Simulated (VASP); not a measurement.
# Al2Zn (P-3m1) in VASP: further runs

Al2Zn is run at these levels: r2SCAN; tasks: single point.

Everything below comes from runs of VASP 6.6.1. Logs are shortened: lines on timing, memory, paths and dates and some standing lists are left out, and cuts for length are marked.

## 1. The cell of the first run

Symmetry: P-3m1, No. 164, trigonal system. The conventional cell has a = 2.745 Å, b = 2.745 Å, c = 6.704 Å, α = 90.00°, β = 90.00°, γ = 120.00°. Al (site symmetry 3m) has 3 Zn at 2.72 Å and 9 Al at 2.74 to 2.77 Å within 3.6 Å. Zn (site symmetry -3m) has 6 Al at 2.72 Å and 6 Zn at 2.74 Å within 3.6 Å.

## 2. Single point, r2SCAN (14.58 Å³/atom)

File POSCAR:

```
Al2Zn
1.0
    2.7447823201      0.0000000000      0.0000000000
   -1.3723911601      2.3770512171      0.0000000000
    0.0000000000      0.0000000000      6.7042396073
Al Zn
2 1
Direct
    0.3333333333      0.6666666667      0.3303098894
    0.6666666667      0.3333333333      0.6696901106
    0.0000000000      0.0000000000      0.0000000000
```

File INCAR.step1:

```
SYSTEM = Al2Zn
PREC = Accurate
ENCUT = 520
ISMEAR = 0
SIGMA = 0.1
LREAL = .False.
LASPH = .True.
NELM = 80
NBANDS = 16
GGA = PE
ALGO = Normal
EDIFF = 1E-4
LWAVE = .True.
LCHARG = .False.
```

File INCAR.step2:

```
SYSTEM = Al2Zn
PREC = Accurate
ENCUT = 520
EDIFF = 1E-7
ISMEAR = 0
SIGMA = 0.1
LREAL = .False.
LASPH = .True.
NELM = 80
ALGO = Normal
ISIF = 2
LWAVE = .False.
LCHARG = .False.
METAGGA = R2SCAN
LMIXTAU = .True.
NBANDS = 16
ISTART = 1
```

File KPOINTS:

```
regular mesh
0
Gamma
  18 18 6
  0 0 0
```

Potentials or basis: VASP PAW PBE potentials, release 64 (Al, Zn).

Started as:

```
cat potpaw_PBE.64/Al/POTCAR potpaw_PBE.64/Zn/POTCAR > POTCAR
cp INCAR.step1 INCAR
mpirun -np 1 vasp_std > vasp.out
cp INCAR.step2 INCAR
mpirun -np 1 vasp_std > vasp.out
```

OUTCAR:

```text
SYSTEM = Al2Zn
   PREC = Accurate
   ENCUT = 520
   EDIFF = 1E-7
   ISMEAR = 0
   LREAL = .False.
   LASPH = .True.
   NELM = 80
   ISIF = 2
   METAGGA = R2SCAN
   ISTART = 1

 ion  position               nearest neighbor table
   1  0.333  0.667  0.330-   3 2.72   3 2.72   3 2.72   2 2.77   2 2.77   2 2.77
   2  0.667  0.333  0.670-   3 2.72   3 2.72   3 2.72   1 2.77   1 2.77   1 2.77
   3  0.000  0.000  0.000-   1 2.72   2 2.72   2 2.72   1 2.72   2 2.72   1 2.72

  LATTYP: Found a hexagonal cell.
 ALAT       =     2.7447823201
 C/A-ratio  =     2.4425396354

  Lattice vectors:

 A1 = (   2.7447823201,   0.0000000000,   0.0000000000)
 A2 = (  -1.3723911601,   2.3770512171,   0.0000000000)
 A3 = (   0.0000000000,   0.0000000000,   6.7042396073)

Analysis of symmetry for initial positions (statically):
=====================================================================
 Subroutine PRICEL returns:
 Original cell was already a primitive cell.

 Routine SETGRP: Setting up the symmetry group for a
 hexagonal supercell.

 Subroutine GETGRP returns: Found 12 space group operations
 (whereof 12 operations were pure point group operations)
 out of a pool of 24 trial point group operations.

The static configuration has the point symmetry D_3d.

Analysis of symmetry for dynamics (positions and initial velocities):
=====================================================================
 Subroutine PRICEL returns:
 Original cell was already a primitive cell.

 Routine SETGRP: Setting up the symmetry group for a
 hexagonal supercell.

 Subroutine GETGRP returns: Found 12 space group operations
 (whereof 12 operations were pure point group operations)
 out of a pool of 24 trial point group operations.

The dynamic configuration has the point symmetry D_3d.

 Subroutine INISYM returns: Found 12 space group operations
 (whereof 12 operations are pure point group operations),
 and found     1 'primitive' translations

----------------------------------------------------------------------------------------

                                     Primitive cell

  volume of cell :      43.7417

  direct lattice vectors                    reciprocal lattice vectors
     2.744782320  0.000000000  0.000000000     0.364327616  0.210344647  0.000000000
    -1.372391160  2.377051217  0.000000000     0.000000000  0.420689295  0.000000000
     0.000000000  0.000000000  6.704239607     0.000000000  0.000000000  0.149159347

  length of vectors
     2.744782320  2.744782320  6.704239607     0.420689295  0.420689295  0.149159347

  position of ions in fractional coordinates (direct lattice)
     0.333333333  0.666666667  0.330309889
     0.666666667  0.333333333  0.669690111
     0.000000000  0.000000000  0.000000000

  ion indices of the primitive-cell ions
   primitive index   ion index
                 1           1
                 2           2
                 3           3

----------------------------------------------------------------------------------------

 KPOINTS: regular mesh

Automatic generation of k-mesh.
 Grid dimensions read from file:
 generate k-points for:   18   18    6

 Generating k-lattice:

  Cartesian coordinates                     Fractional coordinates (reciprocal lattice)
     0.020240423  0.011685814  0.000000000     0.055555556  0.000000000  0.000000000
     0.000000000  0.023371627  0.000000000     0.000000000  0.055555556  0.000000000
     0.000000000  0.000000000  0.024859891     0.000000000  0.000000000  0.166666667

  Length of vectors
     0.023371627  0.023371627  0.024859891

  Shift w.r.t. Gamma in fractional coordinates (k-lattice)
     0.000000000  0.000000000  0.000000000

 Subroutine IBZKPT returns following result:
 ===========================================

 Found    202 irreducible k-points:

 Following reciprocal coordinates:
            Coordinates               Weight
  0.000000  0.000000  0.000000      1.000000
  0.055556  0.000000  0.000000      6.000000
  0.111111  0.000000  0.000000      6.000000
  0.166667  0.000000  0.000000      6.000000
  0.222222  0.000000  0.000000      6.000000
  0.277778  0.000000  0.000000      6.000000
[... 16 lines left out ...]
  0.333333  0.111111  0.000000     12.000000
  0.388889  0.111111  0.000000     12.000000
 [... further k-points ...]
   k-points           NKPTS =    202   k-points in BZ     NKDIM =    202   number of bands    NBANDS=     16
   number of dos      NEDOS =    301   number of ions     NIONS =      3
   total plane-waves  NPLWV =  20000
   dimension x,y,z NGX =    20 NGY =   20 NGZ =   50
   dimension x,y,z NGXF=    40 NGYF=   40 NGZF=  100
   ions per type =               2   1
   NGX,Y,Z   is equivalent  to a cutoff of  12.11, 12.11, 12.40 a.u.
   NGXF,Y,Z  is equivalent  to a cutoff of  24.23, 24.23, 24.80 a.u.
 SYSTEM =  Al2Zn
   PREC   = accura    normal or accurate (medium, high low for compatibility)
   ISTART =      1    job   : 0-new  1-cont  2-samecut
   ICHARG =      0    charge: 1-file 2-atom 10-const
   ISPIN  =      1    spin polarized calculation?
   LNONCOLLINEAR =      F non collinear calculations
   LSORBIT =      F    spin-orbit coupling
   LASPH  =      T    aspherical Exc in radial PAW
   ENCUT  =  520.0 eV  38.22 Ry    6.18 a.u.   5.10  5.10 12.47*2*pi/ulx,y,z
   NELM   =     80;   NELMIN=  2; NELMDL=  0     # of ELM steps
   EDIFF  = 0.1E-06   stopping-criterion for ELM
   LREAL  =      F    real-space projection
   EDIFFG = 0.1E-05   stopping-criterion for IOM
   NSW    =      0    number of steps for IOM
   IBRION =     -1    ionic relax: 0-MD 1-quasi-New 2-CG
   NFREE  =      0    steps in history (QN), initial steepest desc. (CG)
   ISIF   =      2    stress and relaxation
   ISYM   =      2    0-nonsym 1-usesym 2-fastsym
   POTIM  = 0.5000    time-step for ionic-motion
   TEBEG  =    0.0;   TEEND  =   0.0 temperature during run
   PSTRESS=    0.0 pullay stress
   NELECT =      18.0000    total number of electrons
   NUPDOWN=      -1.0000    fix difference up-down
   EMIN   =  10.00;   EMAX   =-10.00  energy-range for DOS
   EFERMI =   0.00;   METHOD = LEGACY
   ISMEAR =     0;   SIGMA  =   0.10  broadening in eV -4-tet -1-fermi 0-gaus
   EFERMI_NEDOS =   21; number of points for ismear=-14 and -15
   IALGO  =     38    algorithm
   IMIX   =      4    mixing-type and parameters
     AMIX     =   0.40;   BMIX     =  1.00
     AMIX_MAG =   1.60;   BMIX_MAG =  1.00
  volume/ion in A,a.u.               =      14.58        98.39
  Fermi-wavevector in a.u.,A,eV,Ry     =   1.217681  2.301084 20.174011  1.482748
  Thomas-Fermi vector in A             =   2.352994
   LORBIT       =      0    0 simple, 1 ext, 2 COOP (PROOUT), +10 PAW based schemes
   METAGGA = R2SCAN    functional components
   LHFCALC =     F    Hartree Fock is set to
   AEXX    =    0.0000 exact exchange contribution
   IVDW    =     0    specifies the selected vdW correction
   LEPSILON=     F    determine dielectric tensor
   LRPA    =     F    only Hartree local field effects (RPA)
 non-spin polarized calculation
 Gauss-broadening in eV      SIGMA  =   0.10
  energy-cutoff  :      520.00
  volume of cell :       43.74
 maximum number of plane-waves:      1197
   NGX = 11   NGY = 11   NGZ = 25

 number of electron      18.0000017 magnetization

 Free energy of the ion-electron system (eV)
  ---------------------------------------------------
  ext. energy  EPLUGINS =         0.00000000
  ---------------------------------------------------
  free energy    TOTEN  =       -22.24999499 eV

  energy without entropy =      -22.24569827  energy(sigma->0) =      -22.24784663

 E-fermi :   7.4616     XC(G=0): -11.9072

 val. band max:        7.4429735077   @ k =   0.5000   0.0000   0.1667
 cond. band min:       7.4852106791   @ k =   0.2778   0.1111   0.0000
 fundamental gap:      0.0422371714
 Fermi energy:         7.4616101939

 k-point     1 :       0.0000    0.0000    0.0000
  band No.  band energies     occupation
      1      -4.9539      2.00000
      2      -1.8001      2.00000
      3      -1.5366      2.00000
      4      -0.7512      2.00000
      5      -0.7511      2.00000
      6      -0.5134      2.00000
[... 8 lines left out ...]
     15      22.9162      0.00000
     16      23.2295      0.00000

 k-point     2 :       0.0556    0.0000    0.0000
  band No.  band energies     occupation
      1      -4.8679      2.00000
      2      -1.7341      2.00000
      3      -1.4899      2.00000
      4      -0.7616      2.00000
      5      -0.7325      2.00000
      6      -0.4802      2.00000
[... 8 lines left out ...]
     15      21.7822      0.00000
     16      22.6010      0.00000

 k-point     3 :       0.1111    0.0000    0.0000
  band No.  band energies     occupation
      1      -4.6106      2.00000
      2      -1.5533      2.00000
      3      -1.3727      2.00000
      4      -0.7879      2.00000
      5      -0.6786      2.00000
      6      -0.3962      2.00000
[... 8 lines left out ...]
     15      20.6641      0.00000
     16      21.0589      0.00000

 k-point     4 :       0.1667    0.0000    0.0000
  band No.  band energies     occupation
      1      -4.1853      2.00000
      2      -1.3264      2.00000
      3      -1.2485      2.00000
      4      -0.8076      2.00000
      5      -0.5950      2.00000
      6      -0.4127      2.00000
[... 8 lines left out ...]
     15      19.4850      0.00000
     16      20.2688      0.00000

 k-point     5 :       0.2222    0.0000    0.0000
  band No.  band energies     occupation
      1      -3.5989      2.00000
      2      -1.2100      2.00000
      3      -1.1510      2.00000
      4      -0.7657      2.00000
      5      -0.4919      2.00000
      6      -0.4313      2.00000
[... 8 lines left out ...]
     15      18.5748      0.00000
     16      19.5633      0.00000

 k-point     6 :       0.2778    0.0000    0.0000
  band No.  band energies     occupation
      1      -2.8682      2.00000
      2      -1.2085      2.00000
      3      -1.1254      2.00000
      4      -0.6404      2.00000
      5      -0.4584      2.00000
      6      -0.3722      2.00000
[... 8 lines left out ...]
     15      17.7778      0.00000
     16      18.9796      0.00000
[... 267 lines left out ...]
 k-point    21 :       0.2222    0.1111    0.0000
  band No.  band energies     occupation
      1      -2.6278      2.00000
      2      -1.1666      2.00000
      3      -1.0520      2.00000
      4      -0.7646      2.00000
      5      -0.4932      2.00000
      6      -0.3077      2.00000
[... 8 lines left out ...]
     15      15.9985      0.00000
     16      16.7062      0.00000

 k-point    22 :       0.2778    0.1111    0.0000
  band No.  band energies     occupation
      1      -1.8321      2.00000
      2      -1.1819      2.00000
      3      -1.0807      2.00000
      4      -0.6095      2.00000
      5      -0.5222      2.00000
      6      -0.1539      2.00000
[... 8 lines left out ...]
     15      15.4793      0.00000
     16      16.0830      0.00000

 k-point    23 :       0.3333    0.1111    0.0000
  band No.  band energies     occupation
      1      -1.3369      2.00000
      2      -1.1555      2.00000
      3      -0.9792      2.00000
      4      -0.5520      2.00000
      5      -0.4089      2.00000
      6       0.2029      2.00000
[... 8 lines left out ...]
     15      15.1806      0.00000
     16      15.6344      0.00000

 k-point    24 :       0.3889    0.1111    0.0000
  band No.  band energies     occupation
      1      -1.3131      2.00000
      2      -1.1534      2.00000
      3      -0.7718      2.00000
      4      -0.5684      2.00000
      5      -0.2718      2.00000
      6       1.1144      2.00000
[... 8 lines left out ...]
     15      15.2900      0.00000
     16      15.4027      0.00000

 [... further k-points ...]

------------------------ aborting loop because EDIFF is reached ----------------------------------------

  FORCE on cell =-STRESS in cart. coord.  units (eV):
  Direction    XX          YY          ZZ          XY          YZ          ZX
  --------------------------------------------------------------------------------------
  -------------------------------------------------------------------------------------
  Total        1.7230921      1.7230921      1.7097278     -0.0000000      0.0000000     -0.0000000
  in kB       63.1136208     63.1136208     62.6241120     -0.0000000      0.0000000     -0.0000000
  external PRESSURE =      62.9504512 kB  Pullay stress =       0.0000000 kB

 VOLUME and BASIS-vectors are now :
 -----------------------------------------------------------------------------
  energy-cutoff  :      520.00
  volume of cell :       43.74
      direct lattice vectors                 reciprocal lattice vectors
     2.744782320  0.000000000  0.000000000     0.364327616  0.210344647  0.000000000
    -1.372391160  2.377051217  0.000000000     0.000000000  0.420689295  0.000000000
     0.000000000  0.000000000  6.704239607     0.000000000  0.000000000  0.149159347

 POSITION                                       TOTAL-FORCE (eV/Angst)
 -----------------------------------------------------------------------------------
     -0.00000      1.58470      2.21448        -0.000000      0.000000      0.012184
      1.37239      0.79235      4.48976         0.000000      0.000000     -0.012184
      0.00000      0.00000      0.00000        -0.000000      0.000000      0.000000
 -----------------------------------------------------------------------------------
    total drift:                               -0.000000     -0.000000     -0.000000

  FREE ENERGIE OF THE ION-ELECTRON SYSTEM (eV)
  ---------------------------------------------------
  free  energy   TOTEN  =       -22.2499949898 eV

  energy  without entropy=      -22.2456982688  energy(sigma->0) =      -22.24784663
```

Run time: 7.6 min. Hardware: 1 thread of AMD EPYC 7R13 (Zen 3), shared host; peak memory 0.24 GiB.

Results:

```yaml
Free_energy: -22.2500 eV
Pressure: 6.3 GPa
Largest_force: 0.012 eV/Å
Band_gap_on_the_k_mesh: zero (bands 9 and 10 overlap by 3.96 eV)
```

Forces on the atoms (eV/Å):
```
Al   0.000  0.000  0.012
Al   0.000  0.000 -0.012
Zn   0.000  0.000  0.000
```

Levels at points of the mesh, in eV from the Fermi level:
```csv
k point,band 7,band 8,band 9,band 10,band 11,band 12
"(0.00, 0.00, 0.00)",-7.84,-7.84,1.20,2.08,12.75,12.75
"(0.50, 0.00, 0.00)",-5.19,-2.88,-1.98,-1.29,-0.59,7.11
"(0.00, 0.00, 0.50)",-7.84,-4.94,-3.63,8.20,9.58,13.16
"(0.50, 0.00, 0.50)",-4.64,-4.23,-3.43,1.60,2.54,2.62
```

Caveat: the cell stands under pressure; the PAW data sets were made with another functional, which shifts forces and pressure a little.

## 3. Single point, r2SCAN (15.05 Å³/atom)

This run uses another cell than the first one, of 15.05 Å³/atom.

File POSCAR:

```
Al2Zn
1.0
    2.7729288232      0.0000000000      0.0000000000
   -1.3864644116      2.4014268037      0.0000000000
    0.0000000000      0.0000000000      6.7784715766
Al Zn
2 1
Direct
    0.3333333333      0.6666666667      0.3303093889
    0.6666666667      0.3333333333      0.6696906111
    0.0000000000      0.0000000000      0.0000000000
```

File INCAR.step1:

```
ALGO = Normal
EDIFF = 1E-4
ENCUT = 520
GGA = PE
ISMEAR = 0
LASPH = T
LCHARG = F
LREAL = F
LWAVE = T
NBANDS = 16
NELM = 80
PREC = Accurate
SIGMA = 0.1
```

File INCAR.step2:

```
ALGO = Normal
EDIFF = 1E-6
ENCUT = 520
ISIF = 2
ISMEAR = 0
ISTART = 1
LASPH = T
LCHARG = T
LELF = T
LMIXTAU = T
LREAL = F
LVHAR = T
LWAVE = F
METAGGA = R2SCAN
NBANDS = 16
NELM = 80
PREC = Accurate
SIGMA = 0.1
```

File KPOINTS:

```
k-points
0
Gamma
  18 18 6
```

Potentials or basis: VASP PAW PBE potentials, release 64 (Al, Zn).

Started as:

```
cat potpaw_PBE.64/Al/POTCAR potpaw_PBE.64/Zn/POTCAR > POTCAR
cp INCAR.step1 INCAR
mpirun -np 1 vasp_std > vasp.out
cp INCAR.step2 INCAR
mpirun -np 1 vasp_std > vasp.out
```

It took 7 min on 1 thread of AMD EPYC 7R13 (Zen 3), shared host; peak memory 0.25 GiB.

The run converged. Its results:

```yaml
Free_energy: -22.2888 eV
Pressure: 2.9 GPa
Largest_force: 0.014 eV/Å
Band_gap_on_the_k_mesh: zero (bands 9 and 10 overlap by 3.95 eV)
```

Forces in eV/Å, atoms in the order of the input:
```
Al   0.000  0.000  0.014
Al   0.000  0.000 -0.014
Zn   0.000  0.000  0.000
```

Stress tensor (GPa, compression positive):
```
2.83 0.00 0.00
0.00 2.83 0.00
0.00 0.00 2.91
```

Levels at points of the mesh, in eV from the Fermi level:
| k point | band 5 | band 6 | band 7 | band 8 | band 9 | band 10 | band 11 | band 12 | band 13 | band 14 |
| --- | --- | --- | --- | --- | --- | --- | --- | --- | --- | --- |
| (0.00, 0.00, 0.00) | -8.12 | -7.85 | -7.77 | -7.77 | 1.18 | 2.00 | 12.56 | 12.56 | 12.98 | 12.98 |
| (0.50, 0.00, 0.00) | -7.49 | -5.34 | -5.09 | -2.80 | -1.92 | -1.30 | -0.60 | 6.95 | 7.11 | 7.23 |
| (0.00, 0.00, 0.50) | -8.12 | -7.77 | -7.77 | -4.81 | -3.62 | 8.07 | 9.34 | 12.98 | 12.98 | 12.98 |
| (0.50, 0.00, 0.50) | -7.49 | -5.13 | -4.57 | -4.12 | -3.41 | 1.63 | 2.48 | 2.56 | 3.19 | 7.45 |

Caveat: the PAW data sets were made with another functional, which shifts forces and pressure a little.

The gap in the log of VASP goes by the Fermi energy; the results here count the filled bands.